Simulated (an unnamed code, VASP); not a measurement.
# Sc: VASP beside the unnamed code, part 2 of 2

Wanted: the spread between two codes on one cell, functional and k mesh. The cell is taken from a series of runs on this material, whose earlier steps may have relaxed, scaled, displaced or heated it; both programs get it as it stands.

VASP 6.6.1 and the unnamed code.

So far: The starting structure; VASP: zone-centre phonons, PBE.

## 3. The unnamed code: zone-centre phonons, PBE

Level of this step: the unnamed code beside VASP: Kohn-Sham DFT, plane waves, PBE (unnamed code).

The unnamed code runs on its default PAW (the set named soft_2) files.

The same cell, functional, mesh and smearing now go to the unnamed code, which takes its cutoff from its data sets.

File input.yaml:

```yaml
crystal:
  lattice:
    - [3.3192864462, 0.0, 0.0]
    - [-1.6596432231, 2.8745863848, 0.0]
    - [0.0, 0.0, 5.1607353771]
  atoms:
    - { symbol: Sc, position: [0.3333333333, 0.6666666667, 0.25] }
    - { symbol: Sc, position: [0.6666666667, 0.3333333333, 0.75] }
kpoints:
  mp_grid: { grid: [6, 6, 4] }
hamiltonian:
  xc: pbe
scf:
  occupations: { method: methfessel_paxton, width: 0.2 }
output:
  eigenvalues: true
phonons:
  method: dfpt
  qmesh: [2, 2, 2]
  temperatures: { t_max: 1000, t_step: 50 }
  qpath:
    path:
      - [[0.0, 0.0, 0.0], [0.5, 0.0, 0.0], [0.33333333, 0.33333333, 0.0], [0.0, 0.0, 0.0], [0.0, 0.0, 0.5], [0.5, 0.0, 0.5], [0.33333333, 0.33333333, 0.5], [0.0, 0.0, 0.5]]
      - [[0.5, 0.0, 0.5], [0.5, 0.0, 0.0]]
      - [[0.33333333, 0.33333333, 0.5], [0.33333333, 0.33333333, 0.0]]
    npoints: 10
```

The run is started by

```bash
$ dft run input.yaml --threads 4 --pin off --max-ram 10240MiB --backend cpu --events-out ev --progress --plain --runs-dir out
```

Numbers of over 12 decimals in the logs are rounded to 6 here.

What it wrote:

```text
Engine: dft, aarch64-unknown-linux-gnu
Pseudopotentials: kind: paw
Pseudopotential: Sc, paw, valence charge 11, recommended cutoff 420 eV (normal), Sc.paw
Functional definition: PBE
  parameter kappa = 0.804
  parameter beta = 0.066725
  exchange = pbe_x(kappa = kappa, mu = beta*pi^2/3)
  correlation = pbe_c(beta = beta)
Crystal: 2 atoms, lattice volume = 49.242 Å³
Basis set: ecut = 420 eV, 965 PW (Γ), exchange–correlation on 48×48×72 points (8 copies of the dense FFT grid, shifted against one another)
Bands: 15, of which v1, the nominal top of the filled ones, is band 11 counted from 1 (10 counted from 0)
Symmetry: 24 space group operations
k-points: 21 of 144
Non-local potential: Sc, projectors of the file, l = 0: 3, l = 1: 2, l = 2: 3, l = 3: 1
PAW form: soft (Blöchl's): semilocal exchange-correlation on the pseudo side does not see the compensation charge
PAW one-centre angular grid: Sc, 590 points (default); XC on 64 Gauss nodes
Initial density: superposition of atomic densities (neutral atoms: chi_scale 0, normalization atom), corrected by the library's trained network
Initial wavefunctions: pseudopotential atomic-orbital guess
Functional: x = pbe(κ = 0.804, μ = 0.219515), c = pbe(β = 0.066725)
SCF iter   1: F=—  HF=-4271.632409 eV  |F-HF|=—  |Δ(HF+E_count)|=         —  Δρ=2.52e-3  dr2=2.41e-3  ethr=1.77e-3  ⟨swp⟩=3.2  Hψ=1155  notcnv=0
preconditioner: auto → none  [insulator: Δε(μ)=0.133 eV  Ē_g=2.514 eV  σ=0.200 eV  W_gap=0.51  n_scr=8 (ndim 8)  ℏωp=13.0 eV  f_vac=0.000  D(μ)=2.85/eV (n_scr^D=22)  ε∞_Penn≈27.6]
SCF iter   2: F=—  HF=-4271.631763 eV  |F-HF|=—  |Δ(HF+E_count)|=   6.46e-4  S|Δr|=    0.00e0  Δρ=9.80e-4  dr2=3.22e-4  ethr=1.10e-5  ⟨swp⟩=2.0  Hψ=622  notcnv=0
SCF iter   3: F=—  HF=-4271.631835 eV  |F-HF|=—  |Δ(HF+E_count)|=   7.16e-5  S|Δr|=    0.00e0  Δρ=1.76e-4  dr2=8.38e-6  ethr=1.47e-6  ⟨swp⟩=2.1  Hψ=411  notcnv=0
SCF iter   4: F=—  HF=-4271.631846 eV  |F-HF|=—  |Δ(HF+E_count)|=   1.07e-5  S|Δr|=    0.00e0  Δρ=3.90e-5  dr2=4.81e-7  ethr=3.81e-8  ⟨swp⟩=3.0  Hψ=558  notcnv=0
SCF iter   5: F=—  HF=-4271.631843 eV  |F-HF|=—  |Δ(HF+E_count)|=   2.82e-6  S|Δr|=    0.00e0  Δρ=2.86e-6  dr2=2.72e-9  ethr=2.19e-9  ⟨swp⟩=3.0  Hψ=585  notcnv=0
SCF iter   6: F=-4271.631843 eV  HF=-4271.631843 eV  |F-HF|=0.00e0  |Δ(HF+E_count)|=   1.84e-9  S|Δr|=    0.00e0  Δρ=1.94e-7  dr2=6.96e-12  ethr=1.00e-12  ⟨swp⟩=4.0  Hψ=1439  notcnv=0
SCF 1 converged in 6 iterations: F = -4271.631843 eV  dr2 = 6.96e-12
  greatest PAW one-centre occupation: 0.998 electrons in one spin orbital (limit 2), on the Sc atom at site 1 (counted from 0), in its partial waves of l = 0
NSCF: frozen V_eff on 21 k-points
NSCF: frozen V_eff on 39 k-points
DFPT response loops at q = (0, 0, 0) (fractional): preconditioner auto → Kerker (q_TF=auto, 2.385 Å⁻¹) (partly filled bands, converged f_vac=0.000); β = 1.00, the filter's whole step (`scf.mixing.beta` (0.50) is not read by the response loops under this deck's `scf.mixing.preconditioner`; to damp them name `kerker` or `kerker_dos`, under which they read `scf.mixing.beta`, and type it under 1.00, their step now; both keys bind the ground state too); Broyden in place of MSR1
NSCF: frozen V_eff on 78 k-points
DFPT response loops at q = (0, 0, -0.5) (fractional): mixed as the last ones told, above
NSCF: frozen V_eff on 78 k-points
DFPT response loops at q = (0, -0.5, 0) (fractional): mixed as the last ones told, above
NSCF: frozen V_eff on 78 k-points
DFPT response loops at q = (0, -0.5, -0.5) (fractional): mixed as the last ones told, above
SCF converged after 6 iterations
Stability not checked: this state was not tested for a lower state beside it, because cold or Methfessel-Paxton smearing, or corrected tetrahedra, fill the levels in a way that the test cannot read (fill_not_monotonic; see scf.lower_state_search)
Free energy (F): -4271.631843 eV
Harris-Foulkes:  -4271.631843 eV  (|F-HF|=0.00e0)
Internal energy: -4271.642086 eV  (E = F + TS)
E sigma→0 (E₀):  -4271.634404 eV
Entropy (-TS):   0.010243 eV (5.122 meV/atom)
Fermi energy:    9.282278 eV
--- Per-component energies (eV) ---
  E_band       = -337.188618
  E_kinetic    = 520.577434
  E_local      = -1686.259995  (includes V_loc(G=0)·N_el)
  E_nonlocal   = 166.455963
  E_hartree    = 575.806122
  E_xc         = -208.081564
  E_vxc        = -257.518892  (∫ρ·V_xc dr)
  E_paw        = -1910.943742  (= ΣΔE_a)
  E_vpaw       = -232.055458  (= ΣTr[D̂ρ^β])
  E_aug_tail   = 0.000020  (compensation charges beyond the density's cutoff)
  E_ewald      = -1729.196324
  E_smearing   = 0.010243  (= −TS)
  E_closure    = 0.000000  (closes the sum)
  Σ components = -4271.631843   (vs F -4271.631843, Δ=0.00e0)
--- Band table (eV; the first three rows and the last of 21) ---
  k-point 0: bands = [... 7 lower, -18.5216, 4.1444, 7.6402, 9.8954, 10.8568, 10.8568, 11.1374, 11.3091]
  k-point 1: bands = [... 7 lower, -18.5747, 4.5619, 7.0449, 9.8444, 10.7229, 10.7229, 10.8649, 11.0833]
  k-point 2: bands = [... 7 lower, -18.5986, 5.6899, 5.6899, 10.2584, 10.2584, 10.7707, 10.7707, 10.7707]
  k-point 20: bands = [... 7 lower, -18.6002, 8.8589, 8.8589, 9.1432, 9.1432, 9.5303, 9.5303, 11.6640]
--- Phonons (Γ-DFPT): 2 representative perturbations + reference (Σ response iterations 6) ---
  ASR residual: 1.307e-4 → 0.000e0 eV/Å²; symmetrization residual: 1.824e-12 eV/Å²
  ASR residual per site (eV/Å²): 1.31e-4 1.31e-4
  Γ frequencies (cm⁻¹): 0.00 0.00 0.00 137.62 137.62 231.83
--- Phonons (arbitrary-q DFPT): 4 irreducible q on the 2×2×2 mesh ---
  q = [0.0000, 0.0000, 0.0000] (star 1, of the zone-centre solve; hermiticity 1.63e-14, symmetrization 4.11e-13): -0.00 0.00 0.00 137.62 137.62 231.83
  q = [0.0000, 0.0000, -0.5000] (star 1, 2 solved perturbations in 60 linear systems a pass and spin channel, the states on 39 of 144 k-point pairs; hermiticity 1.46e-11, symmetrization 4.90e-8): 99.08 99.08 99.08 99.08 168.84 168.84
  q = [0.0000, -0.5000, 0.0000] (star 3, 3 solved perturbations on 39 of 144 k-point pairs; hermiticity 3.61e-5, symmetrization 1.56e-5): 121.22 135.24 198.88 207.08 214.95 220.91
  q = [0.0000, -0.5000, -0.5000] (star 3, 3 solved perturbations on 39 of 144 k-point pairs; hermiticity 4.83e-5, symmetrization 8.08e-6): 140.58 140.58 161.06 161.06 200.03 200.03
  sum rule: each row above includes the acoustic sum rule's correction from the zone centre's row sums; it moved no ω² by more than (0.89 cm⁻¹)²
  mesh force constants: q→R imaginary residual 7.60e-18; ASR residual 1.307e-4 → 0.000e0 eV/Å²; symmetrization residual 3.553e-15 eV/Å²
  interpolated dispersion: 93 rows × 6 modes
  density of states and harmonic sums: on the 22×22×12 q-mesh, interpolated from the force constants of a 2×2×2 supercell (no non-analytic term)
  largest difference from the sums on the solved wave vectors: F 6.92e-2 eV, S 1.01e-4 and C_V 3.23e-5 eV/K
  zero-point energy: 0.060224 eV/cell   skipped modes (ω ≤ 0): 3   left out of the sums: 8.61e-5 of the cell's modes: C_V's classical limit lies that fraction below 3 k_B per atom; for a crystal, a wire or a layer, F and S can be off by more, and a phonons.interpolated_qmesh denser along its periods is the remedy for the sampling
```

Elapsed: 6.9 s, on 4 threads of Arm Neoverse V2, shared host; peak memory 0.45 GiB.

## 4. Comparison

Known differences besides the potentials themselves: VASP's run holds the zone centre alone; the cutoff is 420 eV in the unnamed code and 500 eV in VASP. Total energies have different zeros and are not compared.

Both answers:

```tsv
quantity	unnamed code	VASP	difference
optical mode 1 to 2 (cm⁻¹)	137.6	138.0	-0.24 %
optical mode 3 (cm⁻¹)	231.8	232.4	-0.25 %
```

Modes are paired by rising frequency, not by their patterns, so a pair may set unlike modes beside each other; they are those without the splitting of longitudinal modes.

## 5. Outcome

```json
{"r.m.s. difference of the optical zone-centre modes, each program's sorted by frequency (zone-centre phonons, PBE)": "0.43 cm⁻¹"}
```

**Reading.** The r.m.s. difference of the optical zone-centre modes, each program's sorted by frequency is 0.43 cm⁻¹ (zone-centre phonons, PBE). Such differences can come from data sets, numerical settings and the points named under the comparisons, not from the functional's error against experiment.

[Lines on the potential files, build, host, timing and source positions are cut from VASP's logs without a mark.]

[Logs are printed without paths, hosts, clocks, repeated set-up lines and the standing remarks that a program may print on its own settings, such as how far it seeks lower states.]

[Hosts, paths, dates, database ids (printed as entryN), source tags and the programs' standing remarks are cut or masked in the printed files.]

[VASP runs that did not converge can be left out without a line of their own.]
